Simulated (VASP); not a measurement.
# Y3SbO7 (Cmcm) in VASP: electric field gradients with LDA

Aim: the electric field gradients of Y3SbO7 with LDA.

Everything below comes from runs of VASP 6.6.1. Logs are shortened: lines on timing, memory, paths and dates and some standing lists are left out, and cuts for length are marked.

## Step 1: The cell of the first run

Symmetry: Cmcm, No. 63, orthorhombic system. Conventional cell: a = 7.420 Å, b = 10.497 Å, c = 7.457 Å, α = 90.00°, β = 90.00°, γ = 90.00°. Within 3.1 Å of Y (site symmetry 2/m) lie 8 O at 2.31 to 2.61 Å. Y (site symmetry m) has 7 O at 2.20 to 2.46 Å within 2.9 Å. Within 2.6 Å of Sb (site symmetry 2/m) lie 6 O at 1.97 to 2.00 Å. O (site symmetry m2m) has 4 Y at 2.20 to 2.36 Å and 5 O at 2.79 to 2.81 Å within 2.9 Å. O (site symmetry m2m) has 4 Y at 2.26 to 2.31 Å and 1 O at 2.81 Å within 3.0 Å. O (site symmetry m2m) has 2 Sb at 2.00 Å and 2 Y at 2.46 Å within 2.6 Å. Within 2.6 Å of O (site symmetry 1) lie 1 Sb at 1.97 Å and 2 Y at 2.27 to 2.40 Å.

## Step 2: Electric field gradients, LDA

The input, INCAR:

```
PREC = Accurate ; ENCUT = 520
EDIFF = 1E-8 ; ISMEAR = -1
SIGMA = 0.02 ; LREAL = Auto
LASPH = T ; NELM = 100
ALGO = Normal ; ISIF = 2
LWAVE = F ; LCHARG = F
LEFG = T ; NBANDS = 97
LUSENCCL = F
```

The input, KPOINTS:

```
Automatic mesh
0
Gamma
  4 4 3
```

The input, POSCAR:

```
Y3SbO7
1.0
    3.7098117700     -5.2485707500      0.0000000000
    3.7098117700      5.2485707500      0.0000000000
    0.0000000000      0.0000000000      7.4574888900
Y Sb O
6 2 14
Direct
    0.5000000000      0.5000000000      0.0000000000
    0.5000000000      0.5000000000      0.5000000000
    0.9998591400      0.4687984400      0.7500000000
    0.0001408600      0.5312015600      0.2500000000
    0.5312015600      0.0001408600      0.7500000000
    0.4687984400      0.9998591400      0.2500000000
    0.0000000000      0.0000000000      0.0000000000
    0.0000000000      0.0000000000      0.5000000000
    0.6373898200      0.3626101800      0.7500000000
    0.3626101800      0.6373898200      0.2500000000
    0.3699743200      0.6300256800      0.7500000000
    0.6300256800      0.3699743200      0.2500000000
    0.9319688000      0.0680312000      0.7500000000
    0.0680312000      0.9319688000      0.2500000000
    0.0717333400      0.3206269100      0.0300064500
    0.9282666600      0.6793730900      0.5300064500
    0.6793730900      0.9282666600      0.4699935500
    0.3206269100      0.0717333400      0.9699935500
    0.9282666600      0.6793730900      0.9699935500
    0.0717333400      0.3206269100      0.4699935500
    0.3206269100      0.0717333400      0.5300064500
    0.6793730900      0.9282666600      0.0300064500
```

Potentials or basis: VASP PAW LDA potentials, release 64 (Y_sv, Sb, O).

Started as:

```
cat potpaw_LDA.64/Y_sv/POTCAR potpaw_LDA.64/Sb/POTCAR potpaw_LDA.64/O/POTCAR > POTCAR
mpirun -np 1 vasp_std > vasp.out
```

OUTCAR:

```text
PREC = Accurate
   ENCUT = 520
   EDIFF = 1E-8
   ISMEAR = -1
   LREAL = Auto
   LASPH = T
   NELM = 100
   ISIF = 2

 ion  position               nearest neighbor table
   1  0.500  0.500  0.000-  11 2.31  12 2.31   9 2.36  10 2.36  15 2.61  18 2.61  19 2.61  22 2.61
                             4 3.66   5 3.66   6 3.66   3 3.66   7 3.71   7 3.71   2 3.73   2 3.73
   2  0.500  0.500  0.500-  11 2.31  12 2.31   9 2.36  10 2.36  16 2.61  17 2.61  20 2.61  21 2.61
                             4 3.66   5 3.66   6 3.66   3 3.66   8 3.71   8 3.71   1 3.73   1 3.73
   3  1.000  0.469  0.750-   9 2.20  11 2.26  16 2.27  19 2.27  15 2.40  20 2.40  13 2.46   5 3.48
                             8 3.54   7 3.54   1 3.66   2 3.66   4 3.75   4 3.75   1 3.78   2 3.78
   4  0.000  0.531  0.250-  10 2.20  12 2.26  15 2.27  20 2.27  19 2.40  16 2.40  14 2.46   6 3.48
                             8 3.54   7 3.54   1 3.66   2 3.66   3 3.75   3 3.75   1 3.78   2 3.78
   5  0.531  0.000  0.750-   9 2.20  11 2.26  18 2.27  21 2.27  17 2.40  22 2.40  13 2.46   3 3.48
                             8 3.54   7 3.54   1 3.66   2 3.66   6 3.75   6 3.75   1 3.78   2 3.78
   6  0.469  1.000  0.250-  10 2.20  12 2.26  17 2.27  22 2.27  21 2.40  18 2.40  14 2.46   4 3.48
                             8 3.54   7 3.54   1 3.66   2 3.66   5 3.75   5 3.75   1 3.78   2 3.78
   7  0.000  0.000  0.000-  15 1.97  18 1.97  19 1.97  22 1.97  13 2.00  14 2.00   5 3.54   6 3.54
                             3 3.54   4 3.54   1 3.71   1 3.71   8 3.73   8 3.73   5 3.89   3 3.89
   8  0.000  0.000  0.500-  16 1.97  17 1.97  20 1.97  21 1.97  13 2.00  14 2.00   5 3.54   6 3.54
                             3 3.54   4 3.54   2 3.71   2 3.71   7 3.73   7 3.73   5 3.89   3 3.89
   9  0.637  0.363  0.750-   3 2.20   5 2.20   1 2.36   2 2.36
  10  0.363  0.637  0.250-   4 2.20   6 2.20   1 2.36   2 2.36
  11  0.370  0.630  0.750-   3 2.26   5 2.26   1 2.31   2 2.31
  12  0.630  0.370  0.250-   4 2.26   6 2.26   1 2.31   2 2.31
  13  0.932  0.068  0.750-   7 2.00   8 2.00   3 2.46   5 2.46
  14  0.068  0.932  0.250-   7 2.00   8 2.00   4 2.46   6 2.46
  15  0.072  0.321  0.030-   7 1.97   4 2.27   3 2.40   1 2.61
  16  0.928  0.679  0.530-   8 1.97   3 2.27   4 2.40   2 2.61
  17  0.679  0.928  0.470-   8 1.97   6 2.27   5 2.40   2 2.61
  18  0.321  0.072  0.970-   7 1.97   5 2.27   6 2.40   1 2.61
  19  0.928  0.679  0.970-   7 1.97   3 2.27   4 2.40   1 2.61
  20  0.072  0.321  0.470-   8 1.97   4 2.27   3 2.40   2 2.61
  21  0.321  0.072  0.530-   8 1.97   5 2.27   6 2.40   2 2.61
  22  0.679  0.928  0.030-   7 1.97   6 2.27   5 2.40   1 2.61

  LATTYP: Found a base centered orthorhombic cell.
 ALAT       =     7.4196235400
 B/A-ratio  =     1.4147808771
 C/A-ratio  =     1.0051034058

  Lattice vectors:

 A1 = (   3.7098117700,  -5.2485707500,   0.0000000000)
 A2 = (   3.7098117700,   5.2485707500,   0.0000000000)
 A3 = (   0.0000000000,   0.0000000000,   7.4574888900)

Analysis of symmetry for initial positions (statically):
=====================================================================
 Subroutine PRICEL returns:
 Original cell was already a primitive cell.

 Routine SETGRP: Setting up the symmetry group for a
 base centered orthorhombic supercell.

 Subroutine GETGRP returns: Found  8 space group operations
 (whereof  4 operations were pure point group operations)
 out of a pool of  8 trial point group operations.

The static configuration has the point symmetry C_2h.
 The point group associated with its full space group is D_2h.

Analysis of symmetry for dynamics (positions and initial velocities):
=====================================================================
 Subroutine PRICEL returns:
 Original cell was already a primitive cell.

 Routine SETGRP: Setting up the symmetry group for a
 base centered orthorhombic supercell.

 Subroutine GETGRP returns: Found  8 space group operations
 (whereof  4 operations were pure point group operations)
 out of a pool of  8 trial point group operations.

The dynamic configuration has the point symmetry C_2h.
 The point group associated with its full space group is D_2h.

 Subroutine INISYM returns: Found  8 space group operations
 (whereof  4 operations are pure point group operations),
 and found     1 'primitive' translations

----------------------------------------------------------------------------------------

                                     Primitive cell

  volume of cell :     290.4127

  direct lattice vectors                    reciprocal lattice vectors
     3.709811770 -5.248570750  0.000000000     0.134777728 -0.095264030  0.000000000
     3.709811770  5.248570750  0.000000000     0.134777728  0.095264030 -0.000000000
     0.000000000  0.000000000  7.457488890    -0.000000000  0.000000000  0.134093395

  length of vectors
     6.427301011  6.427301011  7.457488890     0.165046270  0.165046270  0.134093395

  position of ions in fractional coordinates (direct lattice)
     0.500000000  0.500000000  0.000000000
     0.500000000  0.500000000  0.500000000
[... 105 lines left out ...]
   NELM   =    100;   NELMIN=  2; NELMDL= -5     # of ELM steps
   EDIFF  = 0.1E-07   stopping-criterion for ELM
   LREAL  =      T    real-space projection
   EDIFFG = 0.1E-06   stopping-criterion for IOM
   NSW    =      0    number of steps for IOM
   IBRION =     -1    ionic relax: 0-MD 1-quasi-New 2-CG
   NFREE  =      0    steps in history (QN), initial steepest desc. (CG)
   ISIF   =      2    stress and relaxation
   ISYM   =      2    0-nonsym 1-usesym 2-fastsym
   POTIM  = 0.5000    time-step for ionic-motion
   TEBEG  =    0.0;   TEEND  =   0.0 temperature during run
   PSTRESS=    0.0 pullay stress
   NELECT =     160.0000    total number of electrons
   NUPDOWN=      -1.0000    fix difference up-down
   EMIN   =  10.00;   EMAX   =-10.00  energy-range for DOS
   EFERMI =   0.00;   METHOD = LEGACY
   ISMEAR =    -1;   SIGMA  =   0.02  broadening in eV -4-tet -1-fermi 0-gaus
   EFERMI_NEDOS =   21; number of points for ismear=-14 and -15
   IALGO  =     38    algorithm
   IMIX   =      4    mixing-type and parameters
     AMIX     =   0.40;   BMIX     =  1.00
     AMIX_MAG =   1.60;   BMIX_MAG =  1.00
  volume/ion in A,a.u.               =      13.20        89.08
  Fermi-wavevector in a.u.,A,eV,Ry     =   1.342074  2.536151 24.506288  1.801161
  Thomas-Fermi vector in A             =   2.470257
   LORBIT       =      0    0 simple, 1 ext, 2 COOP (PROOUT), +10 PAW based schemes
   GGA     = CA    functional components
   LHFCALC =     F    Hartree Fock is set to
   AEXX    =    0.0000 exact exchange contribution
   IVDW    =     0    specifies the selected vdW correction
   LEPSILON=     F    determine dielectric tensor
   LRPA    =     F    only Hartree local field effects (RPA)
 non-spin polarized calculation
  energy-cutoff  :      520.00
  volume of cell :      290.41
 maximum number of plane-waves:      7842
   NGX = 23   NGY = 23   NGZ = 27

 number of electron     160.0000034 magnetization

 Free energy of the ion-electron system (eV)
  ---------------------------------------------------
  ext. energy  EPLUGINS =         0.00000000
  ---------------------------------------------------
  free energy    TOTEN  =      -199.51583765 eV

  energy without entropy =     -199.51583765  energy(sigma->0) =     -199.51583765

 E-fermi :   3.6331     XC(G=0): -11.2592

 val. band max:        3.2248628524   @ k =   0.5000   0.5000   0.0000
 cond. band min:       6.2959498497   @ k =   0.0000   0.0000   0.0000
 fundamental gap:      3.0710869973
 Fermi energy:         3.6330910820

 k-point     1 :       0.0000    0.0000    0.0000
  band No.  band energies     occupation
      1     -36.9523      2.00000
      2     -36.9314      2.00000
      3     -36.3171      2.00000
      4     -36.2981      2.00000
      5     -36.2898      2.00000
      6     -36.2699      2.00000
[... 1319 lines left out ...]
     91       9.4475      0.00000
     92       9.5890      0.00000
 [bands above 92 left out]

------------------------ aborting loop because EDIFF is reached ----------------------------------------

  FORCE on cell =-STRESS in cart. coord.  units (eV):
  Direction    XX          YY          ZZ          XY          YZ          ZX
  --------------------------------------------------------------------------------------
  -------------------------------------------------------------------------------------
  Total       -8.8108372     -9.7712289    -10.2728981      0.0000000      0.0000000      0.0000000
  in kB      -48.6085000    -53.9068838    -56.6745424      0.0000000      0.0000000      0.0000000
  external PRESSURE =     -53.0633087 kB  Pullay stress =       0.0000000 kB

 VOLUME and BASIS-vectors are now :
 -----------------------------------------------------------------------------
  energy-cutoff  :      520.00
  volume of cell :      290.41
      direct lattice vectors                 reciprocal lattice vectors
     3.709811770 -5.248570750  0.000000000     0.134777728 -0.095264030  0.000000000
     3.709811770  5.248570750  0.000000000     0.134777728  0.095264030 -0.000000000
     0.000000000  0.000000000  7.457488890    -0.000000000  0.000000000  0.134093395

 POSITION                                       TOTAL-FORCE (eV/Angst)
 -----------------------------------------------------------------------------------
      3.70981      0.00000      0.00000         0.000000      0.000000      0.000000
      3.70981      0.00000      3.72874         0.000000      0.000000      0.000000
      5.44844     -2.78731      5.59312        -0.049594      0.015522      0.000000
      1.97118      2.78731      1.86437         0.049594     -0.015522      0.000000
      1.97118     -2.78731      5.59312         0.049594      0.015522     -0.000000
      5.44844      2.78731      1.86437        -0.049594     -0.015522      0.000000
[... 14 lines left out ...]
      1.45558     -1.30634      3.95252         0.230459     -0.219246     -0.027241
      5.96404      1.30634      0.22377        -0.230459      0.219246     -0.027241
 -----------------------------------------------------------------------------------
    total drift:                                0.000000      0.000000      0.000000

  FREE ENERGIE OF THE ION-ELECTRON SYSTEM (eV)
  ---------------------------------------------------
  free  energy   TOTEN  =      -199.5158376466 eV

  energy  without entropy=     -199.5158376466  energy(sigma->0) =     -199.51583765

 Electric field gradients (V/A^2)
---------------------------------------------------------------------
 ion       V_xx      V_yy      V_zz      V_xy      V_xz      V_yz
---------------------------------------------------------------------
   1      96.158     1.881   -98.040    -0.000     0.000     7.191
   2      96.158     1.881   -98.040    -0.000     0.000    -7.191
   3       0.877   -11.222    10.345    70.900     0.000     0.000
   4       0.877   -11.222    10.345    70.900     0.000     0.000
   5       0.877   -11.222    10.345   -70.900     0.000    -0.000
   6       0.877   -11.222    10.345   -70.900     0.000     0.000
[... 14 lines left out ...]
  21      39.990     0.277   -40.266   -52.274    -8.882    -1.086
  22      39.990     0.277   -40.266   -52.274     8.882     1.086
---------------------------------------------------------------------

 Electric field gradients after diagonalization (V/A^2)
 (convention: |V_zz| > |V_xx| > |V_yy|)
----------------------------------------------------------------------
 ion       V_xx      V_yy      V_zz     asymmetry (V_yy - V_xx)/ V_zz
----------------------------------------------------------------------
   1      96.158     2.396   -98.555       0.951
   2      96.158     2.396   -98.555       0.951
   3      65.985    10.345   -76.330       0.729
   4      65.985    10.345   -76.330       0.729
   5      65.985    10.345   -76.330       0.729
   6      65.985    10.345   -76.330       0.729
[... 14 lines left out ...]
  21     -44.626   -31.811    76.437       0.168
  22     -44.626   -31.811    76.437       0.168
----------------------------------------------------------------------

           NMR quadrupolar parameters

 Cq : quadrupolar parameter    Cq=e*Q*V_zz/h
 eta: asymmetry parameters     (V_yy - V_xx)/ V_zz
 Q  : nuclear electric quadrupole moment in mb (millibarn)
----------------------------------------------------------------------
 ion       Cq(MHz)       eta       Q (mb)
----------------------------------------------------------------------
   1      -0.238       0.951       1.000
   2      -0.238       0.951       1.000
   3      -0.185       0.729       1.000
   4      -0.185       0.729       1.000
   5      -0.185       0.729       1.000
   6      -0.185       0.729       1.000
[... 14 lines left out ...]
  21       0.185       0.168       1.000
  22       0.185       0.168       1.000
----------------------------------------------------------------------
```

Run time: 2.9 min. Hardware: 1 × NVIDIA H100 80GB with 1 thread of AMD EPYC 7R13 (Zen 3), shared host; peak memory 1.6 GiB.

Results:

| Quantity | Value |
| --- | --- |
| Free energy | -199.5158 eV |
| Pressure | -5.3 GPa |
| Largest force | 0.319 eV/Å |
| Band gap on the k mesh | 3.07 eV, indirect (least direct gap 3.35 eV) |

Forces on the atoms (eV/Å):
```
Y    0.000  0.000  0.000
Y    0.000  0.000  0.000
Y   -0.050  0.016  0.000
Y    0.050 -0.016  0.000
Y    0.050  0.016  0.000
Y   -0.050 -0.016  0.000
Sb   0.000  0.000  0.000
Sb   0.000  0.000  0.000
O    0.000 -0.026  0.000
O    0.000  0.026  0.000
O    0.000 -0.058  0.000
O    0.000  0.058  0.000
O    0.000  0.318  0.000
O    0.000 -0.318  0.000
O    0.230  0.219 -0.027
O   -0.230 -0.219 -0.027
O   -0.230  0.219  0.027
O    0.230 -0.219  0.027
O   -0.230 -0.219  0.027
O    0.230  0.219  0.027
O    0.230 -0.219 -0.027
O   -0.230  0.219 -0.027
```

Electric field gradients, principal values (V/Å²):
| atom | least | middle | greatest (by size) |
| --- | --- | --- | --- |
| 1 Y | 2.396 | 96.158 | -98.555 |
| 2 Y | 2.396 | 96.158 | -98.555 |
| 3 Y | 10.345 | 65.985 | -76.330 |
| 4 Y | 10.345 | 65.985 | -76.330 |
| 5 Y | 10.345 | 65.985 | -76.330 |
| 6 Y | 10.345 | 65.985 | -76.330 |
| 7 Sb | -42.096 | -74.307 | 116.402 |
| 8 Sb | -42.096 | -74.307 | 116.402 |
| 9 O | 3.696 | 24.365 | -28.061 |
| 10 O | 3.696 | 24.365 | -28.061 |
| 11 O | 0.067 | 7.042 | -7.109 |
| 12 O | 0.067 | 7.042 | -7.109 |
| 13 O | 2.743 | 66.341 | -69.085 |
| 14 O | 2.743 | 66.341 | -69.085 |
| 15 O | -31.811 | -44.626 | 76.437 |
| 16 O | -31.811 | -44.626 | 76.437 |
| 17 O | -31.811 | -44.626 | 76.437 |
| 18 O | -31.811 | -44.626 | 76.437 |
| 19 O | -31.811 | -44.626 | 76.437 |
| 20 O | -31.811 | -44.626 | 76.437 |
| 21 O | -31.811 | -44.626 | 76.437 |
| 22 O | -31.811 | -44.626 | 76.437 |

Caveat: without QUAD_EFG the Cq values of the log hold for a quadrupole moment of 1 mb, not for the nuclei; spin-orbit coupling is left out, which moves the levels of the heavy elements.
